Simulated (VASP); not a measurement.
# Si11GeN15 (a cell with a defect) in VASP: a series of runs

The runs below take Si11GeN15 (a cell with a defect) through single point, with LDA, PBEsol.

All numbers are computed with VASP 6.6.1; they aren't measurements. Logs are shortened: lines on timing, memory, paths and dates and some standing lists are left out, and cuts for length are marked.

**1. The cell of the first run**

The cell holds a defect, 27 atoms: a = 7.663 Å, b = 7.663 Å, c = 5.852 Å, α = 90.00°, β = 90.00°, γ = 120.00°.

**2. Single point, LDA**

File INCAR:

```
  PREC = Accurate
  ENCUT = 520
  EDIFF = 1E-6
  ISMEAR = -1
  SIGMA = 0.01
  LREAL = F
  LASPH = T
  NELM = 120
  ALGO = Normal
  ISIF = 2
  LWAVE = F
  LCHARG = F
  GGA = CA
  NBANDS = 86
  NELECT = 130.0
  GGA_COMPAT = F
```

File KPOINTS:

```
Automatic mesh
0
Gamma
  1 1 1
  0.25 0.25 0.25
```

File POSCAR:

```
Si11GeN15
1.0
    7.6633883300      0.0000000000      0.0000000000
   -3.8316941700      6.6366889800      0.0000000000
    0.0000000000      0.0000000000      5.8522780000
Si N Ge
11 15 1
Direct
    0.2299679500      0.8239971600      0.3651795600
    0.4088496900      0.2374701300      0.1242722500
    0.8275876300      0.6016281300      0.1281601000
    0.1772305300      0.4138699600      0.3739765900
    0.5975257000      0.7746813000      0.3763479100
    0.7730179100      0.1785113800      0.1270625000
    0.2300023600      0.8266756200      0.8814104300
    0.8234569100      0.5967277500      0.6276473100
    0.1773193900      0.4137036800      0.8715773500
    0.5992450400      0.7759412600      0.8730173900
    0.7804020700      0.1752471400      0.6275554700
    0.3379330200      0.6755581600      0.3767852200
    0.6699823200      0.3386861700      0.1338552900
    0.9709510900      0.6791834500      0.3783657100
    0.3070753100      0.9776307200      0.1234840500
    0.6661089700      0.7009084000      0.1243841000
    0.3274454900      0.3017736400      0.3686480700
    0.0355557300      0.3454550400      0.1225310900
    0.7045776200      0.0350660900      0.3770513900
    0.3379370300      0.6774062500      0.8644738200
    0.9710260700      0.6773075200      0.8768206300
    0.6714321700      1.3295629900      0.6339236300
    0.6679008600      0.7000280700      0.6245326500
    0.3288370800      0.3038214100      0.8809147100
    0.0376267800      0.3393242400      0.6229119500
    0.7051846400      0.0354124600      0.8772546200
    0.3867807600      0.1992565200      0.6258715200
```

Potentials or basis: VASP PAW LDA potentials, release 64 (Si, N, Ge_d).

Run with:

```
cat potpaw_LDA.64/Si/POTCAR potpaw_LDA.64/N/POTCAR potpaw_LDA.64/Ge_d/POTCAR > POTCAR
mpirun -np 1 vasp_std > vasp.out
```

OUTCAR:

```text
PREC = Accurate
   ENCUT = 520
   EDIFF = 1E-6
   ISMEAR = -1
   LREAL = F
   LASPH = T
   NELM = 120
   ISIF = 2
   GGA = CA
   NELECT = 130.0

 ion  position               nearest neighbor table
   1  0.230  0.824  0.365-  12 1.71  14 1.72  15 1.74   7 2.83  27 2.93   4 2.96   3 3.01   7 3.02
                             5 3.02   2 3.09   8 3.11
   2  0.409  0.237  0.124-  24 1.72  17 1.73  15 1.74  13 1.75  27 2.93  27 2.95   3 3.02   6 3.04
                             7 3.08   4 3.08   9 3.09   1 3.09
   3  0.828  0.602  0.128-  14 1.75  16 1.75  21 1.75  13 1.76   8 2.92   8 2.93   1 3.01   2 3.02
                             7 3.04   5 3.05   6 3.05  10 3.07
   4  0.177  0.414  0.374-  25 1.73  18 1.75  17 1.75  12 1.75   9 2.91   9 2.94   1 2.96   5 3.02
                            11 3.04   6 3.06   2 3.08
   5  0.598  0.775  0.376-  19 1.74  12 1.74  23 1.74  16 1.75  10 2.91  10 2.95   4 3.02   1 3.02
                            11 3.04   3 3.05   6 3.06   8 3.06
   6  0.773  0.179  0.127-  26 1.74  19 1.75  13 1.76  18 1.76  11 2.92  11 2.93   2 3.04   3 3.05
                             4 3.06   5 3.06  10 3.06   9 3.08
   7  0.230  0.827  0.881-  20 1.72  21 1.73  15 1.74   1 2.83  27 2.90   9 2.98   1 3.02   3 3.04
                            10 3.04   2 3.08   8 3.09
   8  0.823  0.597  0.628-  23 1.73  21 1.76  14 1.76  22 1.78   3 2.92   3 2.93  10 3.04   5 3.06
                            11 3.08   7 3.09   1 3.11
   9  0.177  0.414  0.872-  25 1.73  24 1.74  18 1.74  20 1.76   4 2.91   4 2.94   7 2.98  11 3.01
[... 5 lines left out ...]
  12  0.338  0.676  0.377-   1 1.71   5 1.74   4 1.75
  13  0.670  0.339  0.134-   2 1.75   3 1.76   6 1.76
  14  0.971  0.679  0.378-   1 1.72   3 1.75   8 1.76
  15  0.307  0.978  0.123-   7 1.74   2 1.74   1 1.74
  16  0.666  0.701  0.124-  10 1.75   3 1.75   5 1.75
  17  0.327  0.302  0.369-   2 1.73   4 1.75  27 1.86
  18  0.036  0.345  0.123-   9 1.74   4 1.75   6 1.76
  19  0.705  0.035  0.377-  11 1.74   5 1.74   6 1.75
  20  0.338  0.677  0.864-   7 1.72  10 1.75   9 1.76
  21  0.971  0.677  0.877-   7 1.73   3 1.75   8 1.76
  22  0.671  0.330  0.634-  11 1.76   8 1.78  27 1.89
  23  0.668  0.700  0.625-   8 1.73  10 1.74   5 1.74
  24  0.329  0.304  0.881-   2 1.72   9 1.74  27 1.85
  25  0.038  0.339  0.623-   9 1.73   4 1.73  11 1.73
  26  0.705  0.035  0.877-  11 1.73  10 1.73   6 1.74
  27  0.387  0.199  0.626-  24 1.85  17 1.86  22 1.89   7 2.90   2 2.93   1 2.93   2 2.95

  LATTYP: Found a hexagonal cell.
 ALAT       =     7.6633883300
 C/A-ratio  =     0.7636671597

  Lattice vectors:

 A1 = (   7.6633883300,   0.0000000000,   0.0000000000)
 A2 = (  -3.8316941700,   6.6366889800,   0.0000000000)
 A3 = (   0.0000000000,   0.0000000000,   5.8522780000)

Analysis of symmetry for initial positions (statically):
=====================================================================
 Subroutine PRICEL returns:
[... 166 lines left out ...]
   NUPDOWN=      -1.0000    fix difference up-down
   EMIN   =  10.00;   EMAX   =-10.00  energy-range for DOS
   EFERMI =   0.00;   METHOD = LEGACY
   ISMEAR =    -1;   SIGMA  =   0.01  broadening in eV -4-tet -1-fermi 0-gaus
   EFERMI_NEDOS =   21; number of points for ismear=-14 and -15
   IALGO  =     38    algorithm
   IMIX   =      4    mixing-type and parameters
     AMIX     =   0.40;   BMIX     =  1.00
     AMIX_MAG =   1.60;   BMIX_MAG =  1.00
  volume/ion in A,a.u.               =      11.02        74.39
  Fermi-wavevector in a.u.,A,eV,Ry     =   1.242101  2.347230 20.991267  1.542815
  Thomas-Fermi vector in A             =   2.376470
   LORBIT       =      0    0 simple, 1 ext, 2 COOP (PROOUT), +10 PAW based schemes
   GGA     = CA    functional components
   LHFCALC =     F    Hartree Fock is set to
   AEXX    =    0.0000 exact exchange contribution
   IVDW    =     0    specifies the selected vdW correction
   LEPSILON=     F    determine dielectric tensor
   LRPA    =     F    only Hartree local field effects (RPA)
 non-spin polarized calculation
  energy-cutoff  :      520.00
  volume of cell :      297.64
 maximum number of plane-waves:      8005
 NGX is ok and might be reduce to    60
   NGX = 29   NGY = 29   NGZ = 21

 number of electron     130.0000010 magnetization

 Free energy of the ion-electron system (eV)
  ---------------------------------------------------
  ext. energy  EPLUGINS =         0.00000000
  ---------------------------------------------------
  free energy    TOTEN  =      -254.79413929 eV

  energy without entropy =     -254.79386044  energy(sigma->0) =     -254.79399987

 E-fermi :   5.4099     XC(G=0): -10.9200

 val. band max:        5.3561843582   @ k =   0.2500   0.5000   0.2500
 cond. band min:       5.4639085894   @ k =  -0.2500  -0.2500   0.2500
 fundamental gap:      0.1077242312
 Fermi energy:         5.4099258663

 k-point     1 :       0.2500    0.2500    0.2500
  band No.  band energies     occupation
      1     -18.5381      2.00000
      2     -18.5212      2.00000
      3     -18.4384      2.00000
      4     -18.4206      2.00000
      5     -18.4035      2.00000
      6     -11.1542      2.00000
[... 469 lines left out ...]
     76      12.0777      0.00000
     77      12.2053      0.00000
 [bands above 77 left out]

------------------------ aborting loop because EDIFF is reached ----------------------------------------

  FORCE on cell =-STRESS in cart. coord.  units (eV):
  Direction    XX          YY          ZZ          XY          YZ          ZX
  --------------------------------------------------------------------------------------
  -------------------------------------------------------------------------------------
  Total      -42.8654310    -47.4140384    -41.7255375     -0.3449672      0.5483229     -0.0356008
  in kB     -230.7387472   -255.2232784   -224.6028562     -1.8569111      2.9515472     -0.1916340
  external PRESSURE =    -236.8549606 kB  Pullay stress =       0.0000000 kB

 VOLUME and BASIS-vectors are now :
 -----------------------------------------------------------------------------
  energy-cutoff  :      520.00
  volume of cell :      297.64
      direct lattice vectors                 reciprocal lattice vectors
     7.663388330  0.000000000  0.000000000     0.130490582  0.075338772  0.000000000
    -3.831694170  6.636688980  0.000000000     0.000000000  0.150677545  0.000000000
     0.000000000  0.000000000  5.852278000     0.000000000  0.000000000  0.170873632

 POSITION                                       TOTAL-FORCE (eV/Angst)
 -----------------------------------------------------------------------------------
     -1.39497      5.46861      2.13713         0.020073     -0.310155     -0.388280
      2.22326      1.57602      0.72728        -0.048045      0.339987      0.201009
      4.03687      3.99282      0.75003        -0.310884     -0.080321     -0.133347
     -0.22764      2.74673      2.18861        -0.057526     -0.229569      0.022874
      1.61073      5.14132      2.20249         0.306387     -0.049036     -0.169201
      5.23994      1.18472      0.74361         0.162244      0.234829      0.028004
[... 19 lines left out ...]
      5.26841      0.23502      5.13394        -0.040096      0.128439     -0.025556
      2.20056      1.32240      3.66277        -0.057504      0.881569     -0.094609
 -----------------------------------------------------------------------------------
    total drift:                               -0.000145      0.000150     -0.000164

  FREE ENERGIE OF THE ION-ELECTRON SYSTEM (eV)
  ---------------------------------------------------
  free  energy   TOTEN  =      -254.7941392889 eV

  energy  without entropy=     -254.7938604444  energy(sigma->0) =     -254.79399987
```

OSZICAR:

```text
N       E                     dE             d eps       ncg     rms          rms(c)
DAV:   1     0.927555791979E+03    0.92756E+03   -0.60488E+04  1364   0.184E+03
DAV:   2    -0.107366204218E+03   -0.10349E+04   -0.95070E+03  1280   0.598E+02
[... 12 lines left out ...]
DAV:  15    -0.254794411053E+03   -0.33696E-04   -0.19692E-03  1232   0.162E-01    0.187E-01
DAV:  16    -0.254794178714E+03    0.23234E-03   -0.88390E-04  1456   0.927E-02    0.743E-02
DAV:  17    -0.254794144992E+03    0.33722E-04   -0.33316E-04  1392   0.511E-02    0.363E-02
DAV:  18    -0.254794139268E+03    0.57245E-05   -0.44171E-05  1256   0.226E-02    0.186E-02
DAV:  19    -0.254794142813E+03   -0.35452E-05   -0.16506E-05  1280   0.123E-02    0.203E-02
DAV:  20    -0.254794139287E+03    0.35256E-05   -0.90172E-06   776   0.775E-03    0.507E-03
DAV:  21    -0.254794139289E+03   -0.16371E-08   -0.15510E-06   656   0.453E-03
   1 F= -.25479414E+03 E0= -.25479400E+03  d E =-.278844E-03
```

stdout:

```text
POSCAR found type information on POSCAR SiN Ge
 POSCAR found :  3 types and      27 ions
 scaLAPACK will be used
 -----------------------------------------------------------------------------
|                                                                             |
|                                                                             |
|     You have a (more or less) 'large supercell' and for larger cells it     |
|     might be more efficient to use real-space projection operators.         |
|     Therefore, try LREAL= Auto in the INCAR file.                           |
|     Mind: For very accurate calculation, you might also keep the            |
|     reciprocal projection scheme (i.e. LREAL=.FALSE.).                      |
|                                                                             |
 -----------------------------------------------------------------------------

 LDA part: xc-table for (Slater(with rela. corr.)+CA(PZ))
 , standard interpolation
 POSCAR, INCAR and KPOINTS ok, starting setup
 FFT: planning ... GRIDC
 FFT: planning ... GRID_SOFT
 FFT: planning ... GRID
 WAVECAR not read
 entering main loop
 the old and the new charge density differ
 old charge density:   133.00000 new  130.00000
    0.396E+01
```

Wall time 9.6 min (1 thread of Intel Xeon 8259CL, shared host); peak memory 0.39 GiB.

What came out:

* Free energy: -254.7941 eV
* Largest force: 0.888 eV/Å

Forces on the atoms (eV/Å):
```
Si   0.020 -0.310 -0.388
Si  -0.048  0.340  0.201
Si  -0.311 -0.080 -0.133
Si  -0.058 -0.230  0.023
Si   0.306 -0.049 -0.169
Si   0.162  0.235  0.028
Si   0.157 -0.584  0.325
Si  -0.063 -0.120  0.045
Si  -0.116  0.113  0.008
Si  -0.008 -0.249  0.125
Si   0.060  0.220 -0.113
N   -0.283  0.111 -0.012
N   -0.015  0.257 -0.243
N    0.233  0.054  0.243
N   -0.050 -0.256  0.131
N   -0.120  0.018  0.108
N    0.258 -0.190  0.119
N   -0.114 -0.100  0.136
N   -0.071  0.100 -0.009
N   -0.115  0.034  0.201
N    0.072  0.089 -0.309
N    0.030 -0.153 -0.205
N   -0.037  0.064  0.054
N    0.255 -0.225 -0.096
N   -0.050 -0.100  0.053
N   -0.040  0.128 -0.026
Ge  -0.058  0.882 -0.095
```

Levels at points of the mesh, in eV from the Fermi level:
```tsv
k point	band 63	band 64	band 65	band 66	band 67	band 68
(0.25, 0.25, 0.25)	-0.31	-0.22	-0.08	0.08	2.56	2.96
```

Caveat: the k points lie up to 1.07 Å⁻¹ apart; the cell carries a net charge on a neutralising background, which shifts energy and pressure; the cell is charged against a uniform background, so pressure and absolute levels hang on convention.

(Continued in part 2 of 2.)
